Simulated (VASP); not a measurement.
TaCo: single point with r2SCAN

TaCo:

```
Ta Co
1.0
     6.13680    0.00000    0.00000
     0.00000    6.13680    0.00000
     0.00000    0.00000    3.06840
Ta Co
4 4
Cartesian
  0.0000 0.0000 0.0000
  0.0000 3.0684 0.0000
  3.0684 0.0000 0.0000
  3.0684 3.0684 0.0000
  1.5342 1.5342 1.5342
  1.5342 4.6026 1.5342
  4.6026 1.5342 1.5342
  4.6026 4.6026 1.5342
```

```yaml
Program: VASP 6.6.1
Task: single point
Functional: r2SCAN
Potentials_or_basis: VASP PAW PBE potentials, release 64 (Ta_pv, Co)
Cutoff: 660 eV
k_mesh: 3 × 3 × 6
Occupations: fermi-dirac, width 0.15 eV
Spin: collinear spin, ferromagnetic start
Starting_moments: "[0.0, 0.0, 0.0, 0.0, 3.2, 3.2, 3.2, 3.2] μB"
Dipole_correction: no
Further_INCAR_settings: ALGO = Normal; EDIFF = 1e-06; NBANDS = 54
```

- Pressure: 0.5 GPa
- Net moment: 7.47 μB per cell
- Site moments: Ta +0.21; Co +1.67 μB
- Valence electrons inside the program's atomic spheres: Ta 8.86; Co 8.34

Levels at points of the mesh, in eV from the Fermi level:
Spin up:
| k point | band 41 | band 42 | band 43 | band 44 | band 45 | band 46 | band 47 | band 48 |
| --- | --- | --- | --- | --- | --- | --- | --- | --- |
| (0.00, 0.00, 0.00) | -0.65 | -0.65 | 0.29 | 0.29 | 0.44 | 0.56 | 0.56 | 0.56 |
| (0.00, 0.00, 0.50) | 0.29 | 0.29 | 0.29 | 0.29 | 0.44 | 0.44 | 0.56 | 0.56 |
Spin down:
| k point | band 34 | band 35 | band 36 | band 37 | band 38 | band 39 |
| --- | --- | --- | --- | --- | --- | --- |
| (0.00, 0.00, 0.00) | -1.31 | -1.17 | -1.17 | 0.23 | 0.23 | 0.67 |
| (0.00, 0.00, 0.50) | 0.23 | 0.23 | 0.23 | 0.23 | 0.67 | 0.67 |

Run time: 17 min on 1 thread of Intel(R) Xeon(R) Platinum 8259CL CPU @ 2.50GHz (Skylake/Cascade Lake), with other jobs on the host, peak memory 0.45 GiB.

Caveat: the PAW data sets were made with another functional, which shifts forces and pressure a little; spin-orbit coupling is left out, which moves the levels of the heavy elements.
